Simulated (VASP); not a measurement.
# YSi2Ir2 (P4/nmm) in VASP: a series of runs

YSi2Ir2 is run at these levels: LDA; tasks: single point.

Program: VASP 6.6.1. These are calculated values, not measurements. Logs are shortened: lines on timing, memory, paths and dates and some standing lists are left out, and cuts for length are marked.

## (1) The cell of the first run

It takes space group P4/nmm (No. 129, tetragonal). Conventional cell: a = 4.068 Å, b = 4.068 Å, c = 9.945 Å, α = 90.00°, β = 90.00°, γ = 90.00°. Within 3.9 Å of Y (site symmetry 4mm) lie 9 Si at 3.00 to 3.58 Å and 8 Ir at 3.01 to 3.22 Å. Si (site symmetry -4m2) has 4 Ir at 2.41 Å and 4 Si at 2.88 Å within 3.2 Å. Within 3.0 Å of Si (site symmetry 4mm) lie 5 Ir at 2.31 to 2.45 Å and 4 Y at 3.00 Å. Within 3.2 Å of Ir (site symmetry -4m2) lie 4 Si at 2.45 Å and 4 Ir at 2.88 Å and 4 Y at 3.01 Å. Ir (site symmetry 4mm) has 5 Si at 2.31 to 2.41 Å within 3.0 Å.

## (2) Single point, LDA

File INCAR:

```
SYSTEM = YSi2Ir2
PREC     = Accurate       ! precision mode
ENCUT    = 520            ! plane-wave cutoff, eV
EDIFF    = 1E-6           ! SCF threshold, eV
ISMEAR   = 0              ! smearing method
SIGMA    = 0.1            ! smearing width, eV
LREAL    = .False.        ! projectors in reciprocal space
LASPH    = .True.         ! aspherical terms in the spheres
NELM     = 60             ! most SCF steps
ALGO     = Normal         ! electronic algorithm
ISIF     = 2              ! what is computed and relaxed
LWAVE    = .False.        ! write WAVECAR
LCHARG   = .True.         ! write CHGCAR
GGA      = CA             ! functional
LELF     = .True.         ! ELF
LVHAR    = .True.       
NBANDS   = 48             ! bands
```

File KPOINTS:

```
Automatic mesh
0
Gamma
  1 1 1
  0 0 0
```

File POSCAR:

```
YSi2Ir2
1.0
    4.0677075223      0.0000000000      0.0000000000
    0.0000000000      4.0677075223      0.0000000000
    0.0000000000      0.0000000000      9.9445105616
Y Si Ir
2 4 4
Direct
    0.5000000000      0.0000000000      0.2224624992
    0.0000000000      0.5000000000      0.7775375008
    0.0000000000      0.0000000000      0.5000000000
    0.5000000000      0.5000000000      0.5000000000
    0.5000000000      0.0000000000      0.8629244910
    0.0000000000      0.5000000000      0.1370755090
    0.0000000000      0.0000000000      0.0000000000
    0.5000000000      0.5000000000      0.0000000000
    0.5000000000      0.0000000000      0.6309164969
    0.0000000000      0.5000000000      0.3690835031
```

Potentials or basis: VASP PAW LDA potentials, release 64 (Y_sv, Si, Ir).

The run is started by

```console
> cat potpaw_LDA.64/Y_sv/POTCAR potpaw_LDA.64/Si/POTCAR potpaw_LDA.64/Ir/POTCAR > POTCAR
> mpirun -np 1 vasp_gam > vasp.out
```

OUTCAR:

```text
SYSTEM = YSi2Ir2
   PREC = Accurate
   ENCUT = 520
   EDIFF = 1E-6
   ISMEAR = 0
   LREAL = .False.
   LASPH = .True.
   NELM = 60
   ISIF = 2
   GGA = CA

 ion  position               nearest neighbor table
   1  0.500  0.000  0.222-   6 3.00   6 3.00   6 3.00   6 3.00   8 3.01   8 3.01   7 3.01   7 3.01
                            10 3.22  10 3.22  10 3.22  10 3.22   4 3.43   4 3.43   3 3.43   3 3.43
   2  0.000  0.500  0.778-   5 3.00   5 3.00   5 3.00   5 3.00   7 3.01   8 3.01   8 3.01   7 3.01
                             9 3.22   9 3.22   9 3.22   9 3.22   4 3.43   3 3.43   4 3.43   3 3.43
   3  0.000  0.000  0.500-   9 2.41  10 2.41  10 2.41   9 2.41   4 2.88   4 2.88   4 2.88   4 2.88
                             1 3.43   2 3.43   2 3.43   1 3.43
   4  0.500  0.500  0.500-   9 2.41  10 2.41   9 2.41  10 2.41   3 2.88   3 2.88   3 2.88   3 2.88
                             2 3.43   1 3.43   2 3.43   1 3.43
   5  0.500  0.000  0.863-   9 2.31   8 2.45   7 2.45   8 2.45   7 2.45   2 3.00   2 3.00   2 3.00
                             2 3.00   1 3.58
   6  0.000  0.500  0.137-  10 2.31   8 2.45   7 2.45   7 2.45   8 2.45   1 3.00   1 3.00   1 3.00
                             1 3.00   2 3.58
   7  0.000  0.000  0.000-   5 2.45   6 2.45   6 2.45   5 2.45   8 2.88   8 2.88   8 2.88   8 2.88
                             1 3.01   2 3.01   2 3.01   1 3.01
   8  0.500  0.500  0.000-   5 2.45   6 2.45   5 2.45   6 2.45   7 2.88   7 2.88   7 2.88   7 2.88
                             2 3.01   1 3.01   2 3.01   1 3.01
   9  0.500  0.000  0.631-   5 2.31   4 2.41   3 2.41   4 2.41   3 2.41   2 3.22   2 3.22   2 3.22
                             2 3.22
  10  0.000  0.500  0.369-   6 2.31   4 2.41   3 2.41   3 2.41   4 2.41   1 3.22   1 3.22   1 3.22
                             1 3.22

  LATTYP: Found a simple tetragonal cell.
 ALAT       =     4.0677075223
 C/A-ratio  =     2.4447457215

  Lattice vectors:

 A1 = (   4.0677075223,   0.0000000000,   0.0000000000)
 A2 = (   0.0000000000,   4.0677075223,   0.0000000000)
 A3 = (   0.0000000000,   0.0000000000,   9.9445105616)

Analysis of symmetry for initial positions (statically):
=====================================================================
 Subroutine PRICEL returns:
 Original cell was already a primitive cell.

 Routine SETGRP: Setting up the symmetry group for a
 simple tetragonal supercell.

 Subroutine GETGRP returns: Found 16 space group operations
 (whereof  8 operations were pure point group operations)
 out of a pool of 16 trial point group operations.

The static configuration has the point symmetry D_2d.
 The point group associated with its full space group is D_4h.

Analysis of symmetry for dynamics (positions and initial velocities):
=====================================================================
 Subroutine PRICEL returns:
 Original cell was already a primitive cell.

 Routine SETGRP: Setting up the symmetry group for a
 simple tetragonal supercell.

 Subroutine GETGRP returns: Found 16 space group operations
 (whereof  8 operations were pure point group operations)
 out of a pool of 16 trial point group operations.

The dynamic configuration has the point symmetry D_2d.
 The point group associated with its full space group is D_4h.

 Subroutine INISYM returns: Found 16 space group operations
 (whereof  8 operations are pure point group operations),
 and found     1 'primitive' translations

----------------------------------------------------------------------------------------

                                     Primitive cell

  volume of cell :     164.5443

  direct lattice vectors                    reciprocal lattice vectors
     4.067707522  0.000000000  0.000000000     0.245838717  0.000000000  0.000000000
     0.000000000  4.067707522  0.000000000     0.000000000  0.245838717  0.000000000
     0.000000000  0.000000000  9.944510562     0.000000000  0.000000000  0.100557991

  length of vectors
     4.067707522  4.067707522  9.944510562     0.245838717  0.245838717  0.100557991

  position of ions in fractional coordinates (direct lattice)
     0.500000000  0.000000000  0.222462499
     0.000000000  0.500000000  0.777537501
     0.000000000  0.000000000  0.500000000
     0.500000000  0.500000000  0.500000000
     0.500000000  0.000000000  0.862924491
     0.000000000  0.500000000  0.137075509
     0.000000000  0.000000000  0.000000000
     0.500000000  0.500000000  0.000000000
     0.500000000  0.000000000  0.630916497
     0.000000000  0.500000000  0.369083503

  ion indices of the primitive-cell ions
   primitive index   ion index
                 1           1
                 2           2
                 3           3
                 4           4
                 5           5
                 6           6
                 7           7
                 8           8
                 9           9
                10          10

----------------------------------------------------------------------------------------

 KPOINTS: Automatic mesh

Automatic generation of k-mesh.
 Grid dimensions read from file:
 generate k-points for:    1    1    1

 Generating k-lattice:

  Cartesian coordinates                     Fractional coordinates (reciprocal lattice)
     0.245838717  0.000000000  0.000000000     1.000000000  0.000000000  0.000000000
     0.000000000  0.245838717  0.000000000     0.000000000  1.000000000  0.000000000
     0.000000000  0.000000000  0.100557991     0.000000000  0.000000000  1.000000000

  Length of vectors
     0.245838717  0.245838717  0.100557991

  Shift w.r.t. Gamma in fractional coordinates (k-lattice)
     0.000000000  0.000000000  0.000000000

 Subroutine IBZKPT returns following result:
 ===========================================

 Found      1 irreducible k-points:

 Following reciprocal coordinates:
            Coordinates               Weight
  0.000000  0.000000  0.000000      1.000000
   k-points           NKPTS =      1   k-points in BZ     NKDIM =      1   number of bands    NBANDS=     48
   number of dos      NEDOS =    301   number of ions     NIONS =     10
   total plane-waves  NPLWV =  72000
   dimension x,y,z NGX =    30 NGY =   30 NGZ =   80
   dimension x,y,z NGXF=    60 NGYF=   60 NGZF=  160
   ions per type =               2   4   4
   NGX,Y,Z   is equivalent  to a cutoff of  12.26, 12.26, 13.37 a.u.
   NGXF,Y,Z  is equivalent  to a cutoff of  24.52, 24.52, 26.75 a.u.
 SYSTEM =  YSi2Ir2
   PREC   = accura    normal or accurate (medium, high low for compatibility)
   ISTART =      0    job   : 0-new  1-cont  2-samecut
   ICHARG =      2    charge: 1-file 2-atom 10-const
   ISPIN  =      1    spin polarized calculation?
   LNONCOLLINEAR =      F non collinear calculations
   LSORBIT =      F    spin-orbit coupling
   LASPH  =      T    aspherical Exc in radial PAW
   ENCUT  =  520.0 eV  38.22 Ry    6.18 a.u.   7.56  7.56 18.49*2*pi/ulx,y,z
   NELM   =     60;   NELMIN=  2; NELMDL= -5     # of ELM steps
   EDIFF  = 0.1E-05   stopping-criterion for ELM
   LREAL  =      F    real-space projection
   EDIFFG = 0.1E-04   stopping-criterion for IOM
   NSW    =      0    number of steps for IOM
   IBRION =     -1    ionic relax: 0-MD 1-quasi-New 2-CG
   NFREE  =      0    steps in history (QN), initial steepest desc. (CG)
   ISIF   =      2    stress and relaxation
   ISYM   =      2    0-nonsym 1-usesym 2-fastsym
   POTIM  = 0.5000    time-step for ionic-motion
   TEBEG  =    0.0;   TEEND  =   0.0 temperature during run
   PSTRESS=    0.0 pullay stress
   NELECT =      74.0000    total number of electrons
   NUPDOWN=      -1.0000    fix difference up-down
   EMIN   =  10.00;   EMAX   =-10.00  energy-range for DOS
   EFERMI =   0.00;   METHOD = LEGACY
   ISMEAR =     0;   SIGMA  =   0.10  broadening in eV -4-tet -1-fermi 0-gaus
   EFERMI_NEDOS =   21; number of points for ismear=-14 and -15
   IALGO  =     38    algorithm
   IMIX   =      4    mixing-type and parameters
     AMIX     =   0.40;   BMIX     =  1.00
     AMIX_MAG =   1.60;   BMIX_MAG =  1.00
  volume/ion in A,a.u.               =      16.45       111.04
  Fermi-wavevector in a.u.,A,eV,Ry     =   1.254270  2.370227 21.404602  1.573194
  Thomas-Fermi vector in A             =   2.388083
   LORBIT       =      0    0 simple, 1 ext, 2 COOP (PROOUT), +10 PAW based schemes
   GGA     = CA    functional components
   LHFCALC =     F    Hartree Fock is set to
   AEXX    =    0.0000 exact exchange contribution
   IVDW    =     0    specifies the selected vdW correction
   LEPSILON=     F    determine dielectric tensor
   LRPA    =     F    only Hartree local field effects (RPA)
 non-spin polarized calculation
 Gauss-broadening in eV      SIGMA  =   0.10
  energy-cutoff  :      520.00
  volume of cell :      164.54
 maximum number of plane-waves:      2207
 NGX is ok and might be reduce to    30
   NGX = 15   NGY = 15   NGZ = 37

 number of electron      73.9999993 magnetization

 Free energy of the ion-electron system (eV)
  ---------------------------------------------------
  ext. energy  EPLUGINS =         0.00000000
  ---------------------------------------------------
  free energy    TOTEN  =       -80.41408036 eV

  energy without entropy =      -80.31269962  energy(sigma->0) =      -80.36338999

 E-fermi :   8.8969     XC(G=0): -12.0159

 val. band max:        8.8642014298   @ k =   0.0000   0.0000   0.0000
 cond. band min:       8.9296443246   @ k =   0.0000   0.0000   0.0000
 fundamental gap:      0.0654428948
 Fermi energy:         8.8969228772

 k-point     1 :       0.0000    0.0000    0.0000
  band No.  band energies     occupation
      1     -33.2349      2.00000
      2     -33.2336      2.00000
      3     -13.6371      2.00000
      4     -13.6029      2.00000
      5     -13.3709      2.00000
      6     -13.3709      2.00000
      7     -13.3660      2.00000
      8     -13.3660      2.00000
      9      -4.0003      2.00000
     10      -2.6467      2.00000
     11      -1.2238      2.00000
     12       0.6499      2.00000
     13       1.0380      2.00000
     14       1.7780      2.00000
     15       2.3060      2.00000
     16       2.3202      2.00000
     17       2.3202      2.00000
     18       2.7020      2.00000
     19       2.7648      2.00000
     20       3.1109      2.00000
     21       3.1109      2.00000
     22       4.5029      2.00000
     23       4.6138      2.00000
     24       4.7450      2.00000
     25       4.7450      2.00000
     26       5.2899      2.00000
     27       5.2930      2.00000
     28       5.5041      2.00000
     29       5.5041      2.00000
     30       5.9276      2.00000
     31       6.6993      2.00000
     32       7.3153      2.00000
     33       7.4900      2.00000
     34       7.4900      2.00000
     35       7.8097      2.00000
     36       7.8097      2.00000
     37       8.8642      1.35646
     38       8.9296      0.64354
     39       9.4265      0.00000
     40       9.9623      0.00000
     41      10.1475      0.00000
     42      10.1475      0.00000
     43      10.4436      0.00000
     44      10.6845      0.00000
     45      11.2273      0.00000
     46      11.4243      0.00000
     47      11.7576      0.00000
     48      11.7868      0.00000

------------------------ aborting loop because EDIFF is reached ----------------------------------------

  FORCE on cell =-STRESS in cart. coord.  units (eV):
  Direction    XX          YY          ZZ          XY          YZ          ZX
  --------------------------------------------------------------------------------------
  -------------------------------------------------------------------------------------
  Total        0.8493150      0.8493150      0.9928231      0.0000000      0.0000000      0.0000000
  in kB        8.2698285      8.2698285      9.6671754      0.0000000      0.0000000      0.0000000
  external PRESSURE =       8.7356108 kB  Pullay stress =       0.0000000 kB

 VOLUME and BASIS-vectors are now :
 -----------------------------------------------------------------------------
  energy-cutoff  :      520.00
  volume of cell :      164.54
      direct lattice vectors                 reciprocal lattice vectors
     4.067707522  0.000000000  0.000000000     0.245838717  0.000000000  0.000000000
     0.000000000  4.067707522  0.000000000     0.000000000  0.245838717  0.000000000
     0.000000000  0.000000000  9.944510562     0.000000000  0.000000000  0.100557991

 POSITION                                       TOTAL-FORCE (eV/Angst)
 -----------------------------------------------------------------------------------
      2.03385      0.00000      2.21228         0.000000      0.000000      0.017879
      0.00000      2.03385      7.73223         0.000000      0.000000     -0.017879
      0.00000      0.00000      4.97226         0.000000      0.000000      0.000000
      2.03385      2.03385      4.97226         0.000000     -0.000000      0.000000
      2.03385      0.00000      8.58136         0.000000     -0.000000     -0.022666
      0.00000      2.03385      1.36315         0.000000     -0.000000      0.022666
      0.00000      0.00000      0.00000         0.000000      0.000000      0.000000
      2.03385      2.03385      0.00000        -0.000000     -0.000000      0.000000
      2.03385      0.00000      6.27416         0.000000      0.000000      0.066014
      0.00000      2.03385      3.67035        -0.000000      0.000000     -0.066014
 -----------------------------------------------------------------------------------
    total drift:                                0.000000      0.000000      0.000000

  FREE ENERGIE OF THE ION-ELECTRON SYSTEM (eV)
  ---------------------------------------------------
  free  energy   TOTEN  =       -80.4140803589 eV

  energy  without entropy=      -80.3126996210  energy(sigma->0) =      -80.36338999
```

Run time: 35 s. Hardware: 1 thread of AMD EPYC, shared host; peak memory 0.17 GiB.

What came out:

| Quantity | Value |
| --- | --- |
| Free energy | -80.4141 eV |
| Pressure | 0.9 GPa |
| Largest force | 0.066 eV/Å |

Forces in eV/Å, atoms in the order of the input:
```
Y    0.000  0.000  0.018
Y    0.000  0.000 -0.018
Si   0.000  0.000  0.000
Si   0.000  0.000  0.000
Si   0.000  0.000 -0.023
Si   0.000  0.000  0.023
Ir   0.000  0.000  0.000
Ir   0.000  0.000  0.000
Ir   0.000  0.000  0.066
Ir   0.000  0.000 -0.066
```

Levels at points of the mesh, in eV from the Fermi level:
```
           k point  band 34  band 35  band 36  band 37  band 38  band 39  band 40  band 41
(0.00, 0.00, 0.00)    -1.41    -1.09    -1.09    -0.03     0.03     0.53     1.07     1.25
```

Caveat: the k points lie up to 1.54 Å⁻¹ apart, too coarse for converged energies, forces and pressures; spin-orbit coupling is left out, which moves the levels of the heavy elements.

## (3) Single point, LDA

This run uses another cell than the first one, of 16.51 Å³/atom.

File INCAR:

```
SYSTEM = YSi2Ir2
ALGO = Fast
EDIFF = 1E-6
ENCUT = 520
GGA = CA
ISIF = 2
ISMEAR = -1
LASPH = .True.
LCHARG = .False.
LREAL = .False.
LWAVE = .False.
NBANDS = 48
NELM = 80
PREC = Accurate
SIGMA = 0.8
```

File KPOINTS:

```
k-points
0
Gamma
  8 8 4
  0 0 0
```

File POSCAR:

```
YSi2Ir2
1.0
    4.0943754672      0.0000000000      0.0000000000
    0.0000000000      4.0943754672      0.0000000000
    0.0000000000      0.0000000000      9.8493316585
Y Si Ir
2 4 4
Direct
    0.5000000000      0.0000000000      0.2505047369
    0.0000000000      0.5000000000      0.7494952631
    0.0000000000      0.0000000000      0.5000000000
    0.5000000000      0.5000000000      0.5000000000
    0.5000000000      0.0000000000      0.8678631268
    0.0000000000      0.5000000000      0.1321368732
    0.0000000000      0.0000000000      0.0000000000
    0.5000000000      0.5000000000      0.0000000000
    0.5000000000      0.0000000000      0.6270497830
    0.0000000000      0.5000000000      0.3729502170
```

Potentials or basis: VASP PAW LDA potentials, release 64 (Y_sv, Si, Ir).

The run is started by

```console
> cat potpaw_LDA.64/Y_sv/POTCAR potpaw_LDA.64/Si/POTCAR potpaw_LDA.64/Ir/POTCAR > POTCAR
> mpirun -np 1 vasp_std > vasp.out
```

Wall time 32 min (1 thread of AMD EPYC, shared host); peak memory 0.4 GiB.

It converged, with:

```yaml
Free_energy: -95.1575 eV
Pressure: 0.7 GPa
Largest_force: 0.053 eV/Å
Band_gap_on_the_k_mesh: zero (bands 37 and 38 overlap by 1.97 eV)
```

Forces on the atoms (eV/Å):
```
Y    0.000  0.000  0.005
Y    0.000  0.000 -0.005
Si   0.000  0.000  0.000
Si   0.000  0.000  0.000
Si   0.000  0.000 -0.037
Si   0.000  0.000  0.037
Ir   0.000  0.000  0.000
Ir   0.000  0.000  0.000
Ir   0.000  0.000  0.053
Ir   0.000  0.000 -0.053
```

Levels at points of the mesh, in eV from the Fermi level:
```
           k point  band 34  band 35  band 36  band 37  band 38  band 39  band 40  band 41
(0.00, 0.00, 0.00)    -0.82    -0.25    -0.25     0.55     0.79     1.52     1.84     1.98
(0.50, 0.00, 0.00)    -2.69    -0.29    -0.29    -0.03    -0.03     0.51     0.51     2.67
(0.50, 0.50, 0.00)    -2.26    -1.81    -1.81    -1.42    -1.42    -1.25    -1.25     1.06
(0.00, 0.00, 0.50)    -0.66    -0.47    -0.47     0.32     0.55     0.95     1.96     2.03
(0.50, 0.00, 0.50)    -2.37    -1.09    -1.09    -0.03    -0.03     1.37     1.37     2.44
(0.50, 0.50, 0.50)    -2.28    -1.81    -1.81    -1.35    -1.35    -1.14    -1.14     1.06
```

Caveat: the highest band is partly filled, so the run has too few bands; so wide a smearing shifts energies and pressures; spin-orbit coupling is left out, which moves the levels of the heavy elements.
